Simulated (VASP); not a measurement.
# CaMg (P-3m1) in VASP: a series of runs, part 2 of 2

VASP 6.6.1. The steps go on from the part before.

### 4 Single point, PBEsol (strained and its atoms moved)

INCAR

```
  PREC = Accurate
  ENCUT = 520
  EDIFF = 1E-6
  ISMEAR = 0
  SIGMA = 0.1
  LREAL = F
  LASPH = T
  NELM = 100
  ALGO = Normal
  ISIF = 2
  LWAVE = F
  LCHARG = F
  GGA = PS
  NBANDS = 20
```

KPOINTS

```
regular mesh
0
Gamma
  15 15 4
```

POSCAR

```
CaMg
1.0
    3.6213831821      0.0000000000      0.0000000000
   -1.8106915910      3.1362098325      0.0000000000
    0.0000000000      0.0000000000     11.4579101132
Ca Mg
2 2
Direct
    0.6666666700      0.3333333300      0.6370062820
    0.3333333300      0.6666666700      0.3629937180
    0.3333333300      0.6666666700      0.8983887960
    0.6666666700      0.3333333300      0.1016112040
```

Potentials or basis: VASP PAW PBE potentials, release 64 (Ca_sv, Mg).

Launch:

```
$ cat potpaw_PBE.64/Ca_sv/POTCAR potpaw_PBE.64/Mg/POTCAR > POTCAR
$ mpirun -np 1 vasp_std > vasp.out
```

OUTCAR:

```text
PREC = Accurate
   ENCUT = 520
   EDIFF = 1E-6
   ISMEAR = 0
   LREAL = F
   LASPH = T
   NELM = 100
   ISIF = 2
   GGA = PS

 ion  position               nearest neighbor table
   1  0.667  0.333  0.637-
   2  0.333  0.667  0.363-
   3  0.333  0.667  0.898-   4 3.13   4 3.13   4 3.13
   4  0.667  0.333  0.102-   3 3.13   3 3.13   3 3.13

  LATTYP: Found a hexagonal cell.
 ALAT       =     3.6213831821
 C/A-ratio  =     3.1639596080

  Lattice vectors:

 A1 = (   3.6213831821,   0.0000000000,   0.0000000000)
 A2 = (  -1.8106915910,   3.1362098325,   0.0000000000)
 A3 = (   0.0000000000,   0.0000000000,  11.4579101132)

Analysis of symmetry for initial positions (statically):
=====================================================================
 Subroutine PRICEL returns:
 Original cell was already a primitive cell.

 Routine SETGRP: Setting up the symmetry group for a
 hexagonal supercell.

 Subroutine GETGRP returns: Found 12 space group operations
 (whereof 12 operations were pure point group operations)
 out of a pool of 24 trial point group operations.

The static configuration has the point symmetry D_3d.

Analysis of symmetry for dynamics (positions and initial velocities):
=====================================================================
 Subroutine PRICEL returns:
 Original cell was already a primitive cell.

 Routine SETGRP: Setting up the symmetry group for a
 hexagonal supercell.

 Subroutine GETGRP returns: Found 12 space group operations
 (whereof 12 operations were pure point group operations)
 out of a pool of 24 trial point group operations.

The dynamic configuration has the point symmetry D_3d.

 Subroutine INISYM returns: Found 12 space group operations
 (whereof 12 operations are pure point group operations),
 and found     1 'primitive' translations

[... 109 lines left out ...]
   NELECT =      24.0000    total number of electrons
   NUPDOWN=      -1.0000    fix difference up-down
   EMIN   =  10.00;   EMAX   =-10.00  energy-range for DOS
   EFERMI =   0.00;   METHOD = LEGACY
   ISMEAR =     0;   SIGMA  =   0.10  broadening in eV -4-tet -1-fermi 0-gaus
   EFERMI_NEDOS =   21; number of points for ismear=-14 and -15
   IALGO  =     38    algorithm
   IMIX   =      4    mixing-type and parameters
     AMIX     =   0.40;   BMIX     =  1.00
     AMIX_MAG =   1.60;   BMIX_MAG =  1.00
  volume/ion in A,a.u.               =      32.53       219.54
  Fermi-wavevector in a.u.,A,eV,Ry     =   0.931859  1.760958 11.814773  0.868361
  Thomas-Fermi vector in A             =   2.058396
   LORBIT       =      0    0 simple, 1 ext, 2 COOP (PROOUT), +10 PAW based schemes
   GGA     = PS    functional components
   LHFCALC =     F    Hartree Fock is set to
   AEXX    =    0.0000 exact exchange contribution
   IVDW    =     0    specifies the selected vdW correction
   LEPSILON=     F    determine dielectric tensor
   LRPA    =     F    only Hartree local field effects (RPA)
 non-spin polarized calculation
 Gauss-broadening in eV      SIGMA  =   0.10
  energy-cutoff  :      520.00
  volume of cell :      130.13
 maximum number of plane-waves:      3524
 NGX is ok and might be reduce to    28
   NGX = 13   NGY = 13   NGZ = 43

 number of electron      24.0000002 magnetization

 Free energy of the ion-electron system (eV)
  ---------------------------------------------------
  ext. energy  EPLUGINS =         0.00000000
  ---------------------------------------------------
  free energy    TOTEN  =        -7.35557633 eV

  energy without entropy =       -7.33940893  energy(sigma->0) =       -7.34749263

 E-fermi :   2.0289     XC(G=0):  -8.0958

 val. band max:        2.0265351486   @ k =   0.4000   0.1333   0.2500
 cond. band min:       2.0329125833   @ k =   0.3333   0.1333   0.5000
 fundamental gap:      0.0063774347
 Fermi energy:         2.0289144060

 k-point     1 :       0.0000    0.0000    0.0000
  band No.  band energies     occupation
      1     -39.4657      2.00000
      2     -39.4541      2.00000
      3     -20.5831      2.00000
      4     -20.4730      2.00000
      5     -20.4457      2.00000
      6     -20.4457      2.00000
[... 541 lines left out ...]
     19       4.6140      0.00000
     20       5.0834      0.00000

 [... further k-points ...]
[... 5 lines left out ...]
  --------------------------------------------------------------------------------------
  -------------------------------------------------------------------------------------
  Total       -0.1356385     -0.1356385     -1.0525565     -0.0000000      0.0000000      0.0000000
  in kB       -1.6699697     -1.6699697    -12.9589858     -0.0000000      0.0000000      0.0000000
  external PRESSURE =      -5.4329750 kB  Pullay stress =       0.0000000 kB

 VOLUME and BASIS-vectors are now :
 -----------------------------------------------------------------------------
  energy-cutoff  :      520.00
  volume of cell :      130.13
      direct lattice vectors                 reciprocal lattice vectors
     3.621383182  0.000000000  0.000000000     0.276137583  0.159428108  0.000000000
    -1.810691591  3.136209833  0.000000000     0.000000000  0.318856216  0.000000000
     0.000000000  0.000000000 11.457910113     0.000000000  0.000000000  0.087275951

 POSITION                                       TOTAL-FORCE (eV/Angst)
 -----------------------------------------------------------------------------------
      1.81069      1.04540      7.29876        -0.000000      0.000000      0.313837
     -0.00000      2.09081      4.15915         0.000000     -0.000000     -0.313837
     -0.00000      2.09081     10.29366        -0.000000     -0.000000     -0.342893
      1.81069      1.04540      1.16425        -0.000000      0.000000      0.342893
 -----------------------------------------------------------------------------------
    total drift:                                0.000000     -0.000000     -0.000000

  FREE ENERGIE OF THE ION-ELECTRON SYSTEM (eV)
  ---------------------------------------------------
  free  energy   TOTEN  =        -7.3555763273 eV

  energy  without entropy=       -7.3394089280  energy(sigma->0) =       -7.34749263
```

OSZICAR:

```text
N       E                     dE             d eps       ncg     rms          rms(c)
DAV:   1     0.179660113636E+03    0.17966E+03   -0.11077E+04  4024   0.103E+03
DAV:   2     0.324726056541E+01   -0.17641E+03   -0.17372E+03  4396   0.289E+02
DAV:   3    -0.727201191917E+01   -0.10519E+02   -0.10393E+02  7468   0.505E+01
DAV:   4    -0.784199218752E+01   -0.56998E+00   -0.56771E+00  5368   0.119E+01
DAV:   5    -0.787695349660E+01   -0.34961E-01   -0.34942E-01  6344   0.209E+00    0.337E+00
DAV:   6    -0.746235656239E+01    0.41460E+00   -0.78407E+00  4772   0.560E+00    0.248E+00
DAV:   7    -0.736613138523E+01    0.96225E-01   -0.67101E-01  5000   0.227E+00    0.151E+00
DAV:   8    -0.735748469383E+01    0.86467E-02   -0.78123E-02  5512   0.168E+00    0.143E-01
DAV:   9    -0.735562777940E+01    0.18569E-02   -0.19832E-02  5624   0.518E-01    0.761E-02
DAV:  10    -0.735560731368E+01    0.20466E-04   -0.82693E-04  5044   0.141E-01    0.400E-02
DAV:  11    -0.735557772772E+01    0.29586E-04   -0.13264E-04  5300   0.450E-02    0.622E-03
DAV:  12    -0.735557558366E+01    0.21441E-05   -0.18682E-05  5436   0.235E-02    0.379E-03
DAV:  13    -0.735557632729E+01   -0.74364E-06   -0.90590E-07  3516   0.618E-03
   1 F= -.73555763E+01 E0= -.73474926E+01  d E =-.161674E-01
```

stdout:

```text
POSCAR found type information on POSCAR CaMg
 POSCAR found :  2 types and       4 ions
 scaLAPACK will be used
 -----------------------------------------------------------------------------
|                                                                             |
|                                                                             |
|     You enforced a specific xc type in the INCAR file but a different       |
|     I HOPE YOU KNOW WHAT YOU ARE DOING!                                     |
|                                                                             |
 -----------------------------------------------------------------------------

 LDA part: xc-table for (Slater+PW92), standard interpolation
 POSCAR, INCAR and KPOINTS ok, starting setup
 FFT: planning ... GRIDC
 FFT: planning ... GRID_SOFT
 FFT: planning ... GRID
 WAVECAR not read
 entering main loop
```

Wall time 2.4 min (1 thread of Intel Xeon Platinum 8488C (Sapphire Rapids), shared host); peak memory 0.42 GiB.

Results:

- Free energy: -7.3556 eV
- Pressure: -0.5 GPa
- Largest force: 0.343 eV/Å
- Band gap on the k mesh: zero (bands 12 and 13 overlap by 0.76 eV)

Forces in eV/Å, atoms in the order of the input:
```
Ca   0.000  0.000  0.314
Ca   0.000  0.000 -0.314
Mg   0.000  0.000 -0.343
Mg   0.000  0.000  0.343
```

Caveat: the cell differs from its parent crystal (strained and its atoms moved); the PAW data sets were made with another functional, which shifts forces and pressure a little.

### 5 Summary

```csv
cell,gap on the mesh (eV),pressure (GPa),largest force (eV/Å)
"a = 3.843, b = 3.843, c = 11.640 Å, angles 90.0, 90.0, 120.0°, 4 atoms, atomic positions A",none,-2.4,0.59
"a = 3.510, b = 3.510, c = 11.110 Å, angles 90.0, 90.0, 120.0°, 4 atoms, atomic positions B",none,1.5,0.25
"a = 3.621, b = 3.621, c = 11.458 Å, angles 90.0, 90.0, 120.0°, 4 atoms, atomic positions C",none,-0.5,0.34
```

Alike in all rows: task single point; level PBEsol; potentials or basis VASP PAW PBE potentials, release 64 (Ca_sv, Mg); no spin polarisation; k mesh 15 × 15 × 4; cutoff (eV) 520; smearing gaussian 0.1 eV.

Caveats: the PAW data sets were made with another functional, which shifts forces and pressure a little.

Absolute energies hang on the potentials; compare differences alone.
